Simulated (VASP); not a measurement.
# TiVC2 (R-3m) in VASP: single point with PBEsol

Aim: the single point of TiVC2 with PBEsol.

All numbers are computed with VASP 6.6.1; they aren't measurements. Logs are shortened: lines on timing, memory, paths and dates and some standing lists are left out, and cuts for length are marked.

## (1) The structure

It takes space group R-3m (No. 166, trigonal). The conventional cell has a = 2.997 Å, b = 2.997 Å, c = 14.735 Å, α = 90.00°, β = 90.00°, γ = 120.00°. Around Ti (site symmetry -3m) lie 6 C at 2.15 Å. V (site symmetry -3m) is surrounded by 6 C at 2.10 Å. C (site symmetry 3m) is surrounded by 3 V at 2.10 Å and 3 Ti at 2.15 Å.

The cell comes from a database or a generator and needn't be the stable form of this composition.

## (2) Single point, PBEsol

INCAR

```
SYSTEM = TiVC2
ALGO     = Fast           ! electronic algorithm
EDIFF    = 1E-7           ! SCF threshold, eV
ENCUT    = 520            ! plane-wave cutoff, eV
GGA      = PS             ! functional
ISIF     = 2              ! what is computed and relaxed
ISMEAR   = -1             ! smearing method
LASPH    = .TRUE.         ! aspherical terms in the spheres
LCHARG   = .TRUE.         ! write CHGCAR
LELF     = .TRUE.         ! ELF
LREAL    = .FALSE.        ! projectors in reciprocal space
LVHAR    = .TRUE.       
LWAVE    = .FALSE.        ! write WAVECAR
NBANDS   = 43             ! bands
NELM     = 100            ! most SCF steps
PREC     = Accurate       ! precision mode
SIGMA    = 0.1            ! smearing width, eV
```

KPOINTS

```
k-points
0
G
  9 9 5
  0 0 0
```

POSCAR

```
TiVC2
1.0
    1.4987020000      0.8652760000      4.9115990000
   -1.4987020000      0.8652760000      4.9115990000
    0.0000000000     -3.4611040000      9.8231990000
Ti V C
2 2 4
Direct
    0.5000000000      0.5000000000      0.2500000000
    0.5000000000      0.5000000000      0.7500000000
    0.0000000000      0.0000000000      0.0000000000
    0.0000000000      0.0000000000      0.5000000000
    0.2530830000      0.2530830000      0.1265420000
    0.7469170000      0.7469170000      0.3734590000
    0.2530830000      0.2530830000      0.6265410000
    0.7469170000      0.7469170000      0.8734590000
```

Potentials or basis: VASP PAW PBE potentials, release 64 (Ti_sv, V_sv, C).

Command:

```console
$ cat potpaw_PBE.64/Ti_sv/POTCAR potpaw_PBE.64/V_sv/POTCAR potpaw_PBE.64/C/POTCAR > POTCAR
$ mpirun -np 1 vasp_std > vasp.out
```

OUTCAR:

```text
SYSTEM = TiVC2
   EDIFF = 1E-7
   ENCUT = 520
   GGA = PS
   ISIF = 2
   ISMEAR = -1
   LASPH = .TRUE.
   LREAL = .FALSE.
   NELM = 100
   PREC = Accurate

 ion  position               nearest neighbor table
   1  0.500  0.500  0.250-   7 2.15   8 2.15   6 2.15   6 2.15   5 2.15   5 2.15
   2  0.500  0.500  0.750-   6 2.15   7 2.15   7 2.15   8 2.15   8 2.15   5 2.15
   3  0.000  0.000  0.000-   5 2.10   5 2.10   8 2.10   8 2.10   6 2.10   7 2.10
   4  0.000  0.000  0.500-   5 2.10   6 2.10   6 2.10   7 2.10   7 2.10   8 2.10
   5  0.253  0.253  0.127-   4 2.10   3 2.10   3 2.10   1 2.15   1 2.15   2 2.15
   6  0.747  0.747  0.373-   4 2.10   4 2.10   3 2.10   2 2.15   1 2.15   1 2.15
   7  0.253  0.253  0.627-   4 2.10   4 2.10   3 2.10   1 2.15   2 2.15   2 2.15
   8  0.747  0.747  0.873-   3 2.10   3 2.10   4 2.10   1 2.15   2 2.15   2 2.15

  LATTYP: Found a base centered monoclinic cell.
 ALAT       =     9.9744688667
 B/A-ratio  =     0.3005076300
 C/A-ratio  =     0.5204944814
 COS(beta)  =    -0.1734979708

  Lattice vectors:

 A1 = (   1.4987020000,   0.8652760000,   4.9115990000)
 A2 = (  -1.4987020000,   0.8652760000,   4.9115990000)
 A3 = (   0.0000000000,  -5.1916560000,   0.0000010000)

Analysis of symmetry for initial positions (statically):
=====================================================================
 Subroutine PRICEL returns following result:

  LATTYP: Found a trigonal (rhomboedric) cell.
 ALAT       =     5.2075536462
 COS(alpha) =     0.8343493806

  Lattice vectors:

 A1 = (   1.4987020000,   0.8652760000,   4.9115990000)
 A2 = (  -1.4987020000,   0.8652760000,   4.9115990000)
 A3 = (   0.0000000000,  -1.7305520000,   4.9115995000)

   2 primitive cells build up your supercell.

 Routine SETGRP: Setting up the symmetry group for a
 base centered monoclinic supercell.

 Subroutine GETGRP returns: Found  4 space group operations
 (whereof  4 operations were pure point group operations)
 out of a pool of  4 trial point group operations.

The static configuration has the point symmetry C_2h.

Analysis of symmetry for dynamics (positions and initial velocities):
=====================================================================
 Subroutine PRICEL returns following result:

  LATTYP: Found a trigonal (rhomboedric) cell.
 ALAT       =     5.2075536462
 COS(alpha) =     0.8343493806

  Lattice vectors:

 A1 = (   1.4987020000,   0.8652760000,   4.9115990000)
 A2 = (  -1.4987020000,   0.8652760000,   4.9115990000)
 A3 = (   0.0000000000,  -1.7305520000,   4.9115995000)

   2 primitive cells build up your supercell.

 Routine SETGRP: Setting up the symmetry group for a
 base centered monoclinic supercell.

 Subroutine GETGRP returns: Found  4 space group operations
 (whereof  4 operations were pure point group operations)
 out of a pool of  4 trial point group operations.

The dynamic configuration has the point symmetry C_2h.

 Subroutine INISYM returns: Found  4 space group operations
 (whereof  4 operations are pure point group operations),
 and found     2 'primitive' translations

----------------------------------------------------------------------------------------

                                     Primitive cell

  volume of cell :      38.2159

  direct lattice vectors                    reciprocal lattice vectors
     1.498702000  0.865276000  4.911599000     0.333622028  0.192616781  0.067866559
    -1.498702000  0.865276000  4.911599000    -0.333622028  0.192616781  0.067866559
     0.000000000 -1.730552000  4.911599500     0.000000000 -0.385233523  0.067866559

  length of vectors
     5.207553646  5.207553646  5.207554116     0.391165887  0.391165887  0.391165869

  position of ions in fractional coordinates (direct lattice)
     0.500000000  0.500000000  0.500000000
     0.000000000  0.000000000  0.000000000
     0.253083000  0.253083000  0.253084000
     0.746917000  0.746917000  0.746918000

  ion indices of the primitive-cell ions
   primitive index   ion index
                 1           1
                 2           3
                 3           5
                 4           6

----------------------------------------------------------------------------------------

 KPOINTS: k-points

Automatic generation of k-mesh.
 Grid dimensions read from file:
 generate k-points for:    9    9    5

 Generating k-lattice:

  Cartesian coordinates                     Fractional coordinates (reciprocal lattice)
     0.037069114  0.021401865  0.007540729     0.111111111 -0.000000000 -0.000000000
    -0.037069114  0.021401865  0.007540729    -0.000000000  0.111111111 -0.000000000
     0.000000000 -0.038523352  0.006786656    -0.000000000 -0.000000000  0.200000000

  Length of vectors
     0.043462876  0.043462876  0.039116587

  Shift w.r.t. Gamma in fractional coordinates (k-lattice)
     0.000000000  0.000000000  0.000000000

 Subroutine IBZKPT returns following result:
 ===========================================

 Found    115 irreducible k-points:

 Following reciprocal coordinates:
            Coordinates               Weight
  0.000000  0.000000  0.000000      1.000000
  0.111111 -0.000000  0.000000      4.000000
  0.222222  0.000000 -0.000000      4.000000
  0.333333  0.000000 -0.000000      4.000000
  0.444444  0.000000 -0.000000      4.000000
  0.111111  0.111111  0.000000      2.000000
[... 16 lines left out ...]
 -0.333333  0.333333  0.000000      2.000000
  0.444444  0.444444 -0.000000      2.000000
 [... further k-points ...]
   k-points           NKPTS =    115   k-points in BZ     NKDIM =    115   number of bands    NBANDS=     43
   number of dos      NEDOS =    301   number of ions     NIONS =      8
   total plane-waves  NPLWV = 128000
   dimension x,y,z NGX =    40 NGY =   40 NGZ =   80
   dimension x,y,z NGXF=    80 NGYF=   80 NGZF=  160
   ions per type =               2   2   4
   NGX,Y,Z   is equivalent  to a cutoff of  12.77, 12.77, 12.77 a.u.
   NGXF,Y,Z  is equivalent  to a cutoff of  25.54, 25.54, 25.54 a.u.
 SYSTEM =  TiVC2
   PREC   = accura    normal or accurate (medium, high low for compatibility)
   ISTART =      0    job   : 0-new  1-cont  2-samecut
   ICHARG =      2    charge: 1-file 2-atom 10-const
   ISPIN  =      1    spin polarized calculation?
   LNONCOLLINEAR =      F non collinear calculations
   LSORBIT =      F    spin-orbit coupling
   LASPH  =      T    aspherical Exc in radial PAW
   ENCUT  =  520.0 eV  38.22 Ry    6.18 a.u.   9.68  9.68 19.37*2*pi/ulx,y,z
   NELM   =    100;   NELMIN=  2; NELMDL= -5     # of ELM steps
   EDIFF  = 0.1E-06   stopping-criterion for ELM
   LREAL  =      F    real-space projection
   EDIFFG = 0.1E-05   stopping-criterion for IOM
   NSW    =      0    number of steps for IOM
   IBRION =     -1    ionic relax: 0-MD 1-quasi-New 2-CG
   NFREE  =      0    steps in history (QN), initial steepest desc. (CG)
   ISIF   =      2    stress and relaxation
   ISYM   =      2    0-nonsym 1-usesym 2-fastsym
   POTIM  = 0.5000    time-step for ionic-motion
   TEBEG  =    0.0;   TEEND  =   0.0 temperature during run
   PSTRESS=    0.0 pullay stress
   NELECT =      66.0000    total number of electrons
   NUPDOWN=      -1.0000    fix difference up-down
   EMIN   =  10.00;   EMAX   =-10.00  energy-range for DOS
   EFERMI =   0.00;   METHOD = LEGACY
   ISMEAR =    -1;   SIGMA  =   0.10  broadening in eV -4-tet -1-fermi 0-gaus
   EFERMI_NEDOS =   21; number of points for ismear=-14 and -15
   IALGO  =     68    algorithm
   IMIX   =      4    mixing-type and parameters
     AMIX     =   0.40;   BMIX     =  1.00
     AMIX_MAG =   1.60;   BMIX_MAG =  1.00
  volume/ion in A,a.u.               =       9.55        64.47
  Fermi-wavevector in a.u.,A,eV,Ry     =   1.558947  2.945983 33.066467  2.430317
  Thomas-Fermi vector in A             =   2.662377
   LORBIT       =      0    0 simple, 1 ext, 2 COOP (PROOUT), +10 PAW based schemes
   GGA     = PS    functional components
   LHFCALC =     F    Hartree Fock is set to
   AEXX    =    0.0000 exact exchange contribution
   IVDW    =     0    specifies the selected vdW correction
   LEPSILON=     F    determine dielectric tensor
   LRPA    =     F    only Hartree local field effects (RPA)
 non-spin polarized calculation
 RMM-DIIS sequential band-by-band and
  energy-cutoff  :      520.00
  volume of cell :       76.43
 maximum number of plane-waves:      2082
   NGX = 19   NGY = 19   NGZ = 39

 number of electron      66.0000005 magnetization

 Free energy of the ion-electron system (eV)
  ---------------------------------------------------
  ext. energy  EPLUGINS =         0.00000000
  ---------------------------------------------------
  free energy    TOTEN  =       -80.34485850 eV

  energy without entropy =      -80.23830043  energy(sigma->0) =      -80.29157947

 E-fermi :  10.2600     XC(G=0): -13.2346

 val. band max:       10.2556557983   @ k =   0.2222   0.2222   0.4000
 cond. band min:      10.2674723041   @ k =  -0.1111  -0.4444   0.4000
 fundamental gap:      0.0118165058
 Fermi energy:        10.2599878914

 k-point     1 :       0.0000    0.0000    0.0000
  band No.  band energies     occupation
      1     -54.3491      2.00000
      2     -54.3149      2.00000
      3     -46.4117      2.00000
      4     -46.3469      2.00000
      5     -28.4597      2.00000
      6     -28.3089      2.00000
[... 35 lines left out ...]
     42      12.3185      0.00000
     43      12.3774      0.00000

 k-point     2 :       0.1111   -0.0000    0.0000
  band No.  band energies     occupation
      1     -54.3451      2.00000
      2     -54.3149      2.00000
      3     -46.4042      2.00000
      4     -46.3469      2.00000
      5     -28.4423      2.00000
      6     -28.3024      2.00000
[... 35 lines left out ...]
     42      12.7118      0.00000
     43      13.3988      0.00000

 k-point     3 :       0.2222    0.0000   -0.0000
  band No.  band energies     occupation
      1     -54.3350      2.00000
      2     -54.3149      2.00000
      3     -46.3850      2.00000
      4     -46.3469      2.00000
      5     -28.4109      2.00000
      6     -28.3025      2.00000
[... 35 lines left out ...]
     42      13.2783      0.00000
     43      13.6369      0.00000

 k-point     4 :       0.3333    0.0000   -0.0000
  band No.  band energies     occupation
      1     -54.3235      2.00000
      2     -54.3149      2.00000
      3     -46.3632      2.00000
      4     -46.3468      2.00000
      5     -28.4270      2.00000
      6     -28.3935      2.00000
[... 863 lines left out ...]
     42      13.4328      0.00000
     43      13.5389      0.00000

 k-point    23 :      -0.3333    0.3333    0.0000
  band No.  band energies     occupation
      1     -54.3277      2.00000
      2     -54.3106      2.00000
      3     -46.3714      2.00000
      4     -46.3387      2.00000
      5     -28.3779      2.00000
      6     -28.3777      2.00000
[... 35 lines left out ...]
     42      13.2951      0.00000
     43      13.4846      0.00000

 k-point    24 :       0.4444    0.4444   -0.0000
  band No.  band energies     occupation
      1     -54.3480      2.00000
      2     -54.3159      2.00000
      3     -46.4101      2.00000
      4     -46.3488      2.00000
      5     -28.4537      2.00000
      6     -28.3002      2.00000
[... 35 lines left out ...]
     42      12.5716      0.00000
     43      12.7362      0.00000

 [... further k-points ...]

------------------------ aborting loop because EDIFF is reached ----------------------------------------

  FORCE on cell =-STRESS in cart. coord.  units (eV):
  Direction    XX          YY          ZZ          XY          YZ          ZX
  --------------------------------------------------------------------------------------
  -------------------------------------------------------------------------------------
  Total       -3.9622064     -3.8708879     -3.9031558      0.0000000     -0.0342136      0.0000000
  in kB      -83.0564901    -81.1422552    -81.8186608      0.0000000     -0.7171912      0.0000000
  external PRESSURE =     -82.0058020 kB  Pullay stress =       0.0000000 kB

 VOLUME and BASIS-vectors are now :
 -----------------------------------------------------------------------------
  energy-cutoff  :      520.00
  volume of cell :       76.43
      direct lattice vectors                 reciprocal lattice vectors
     1.498702000  0.865276000  4.911599000     0.333622028  0.192616781  0.067866559
    -1.498702000  0.865276000  4.911599000    -0.333622028  0.192616781  0.067866559
     0.000000000 -3.461104000  9.823199000     0.000000000 -0.192616762  0.033933279

 POSITION                                       TOTAL-FORCE (eV/Angst)
 -----------------------------------------------------------------------------------
      0.00000      0.00000      7.36740         0.000000      0.000000      0.000000
      0.00000     -1.73055     12.27900         0.000000      0.000000      0.000000
      0.00000      0.00000      0.00000         0.000000      0.000000      0.000000
      0.00000     -1.73055      4.91160         0.000000      0.000000      0.000000
      0.00000     -0.00000      3.72913         0.000000      0.004397      0.010802
      0.00000     -0.00000     11.00568         0.000000     -0.004397     -0.010802
      0.00000     -1.73055      8.64072         0.000000      0.004397      0.010802
      0.00000     -1.73055     15.91728         0.000000     -0.004397     -0.010802
 -----------------------------------------------------------------------------------
    total drift:                               -0.000000      0.000668     -0.001913

  FREE ENERGIE OF THE ION-ELECTRON SYSTEM (eV)
  ---------------------------------------------------
  free  energy   TOTEN  =       -80.3448585044 eV

  energy  without entropy=      -80.2383004276  energy(sigma->0) =      -80.29157947
```

Run time: 63 min. Hardware: 1 thread of Intel Xeon Platinum 8488C (Sapphire Rapids), shared host; peak memory 0.59 GiB.

What came out:

| Item | Value |
| --- | --- |
| Free energy | -80.3449 eV |
| Pressure | -8.2 GPa |
| Largest force | 0.012 eV/Å |
| Band gap on the k mesh | none (metal or under the smearing width) |

Forces in eV/Å, atoms in the order of the input:
```
Ti   0.000  0.000  0.000
Ti   0.000  0.000  0.000
V    0.000  0.000  0.000
V    0.000  0.000  0.000
C    0.000  0.004  0.011
C    0.000 -0.004 -0.011
C    0.000  0.004  0.011
C    0.000 -0.004 -0.011
```

Stress tensor (GPa, compression positive):
```
-8.31  0.00  0.00
 0.00 -8.11 -0.07
 0.00 -0.07 -8.18
```

Levels at points of the mesh, in eV from the Fermi level:
| k point | band 30 | band 31 | band 32 | band 33 | band 34 | band 35 | band 36 | band 37 |
| --- | --- | --- | --- | --- | --- | --- | --- | --- |
| (0.00, 0.00, 0.00) | -0.48 | -0.48 | -0.41 | 0.21 | 0.66 | 0.66 | 0.90 | 1.22 |

Caveat: the PAW data sets were made with another functional, which shifts forces and pressure a little.
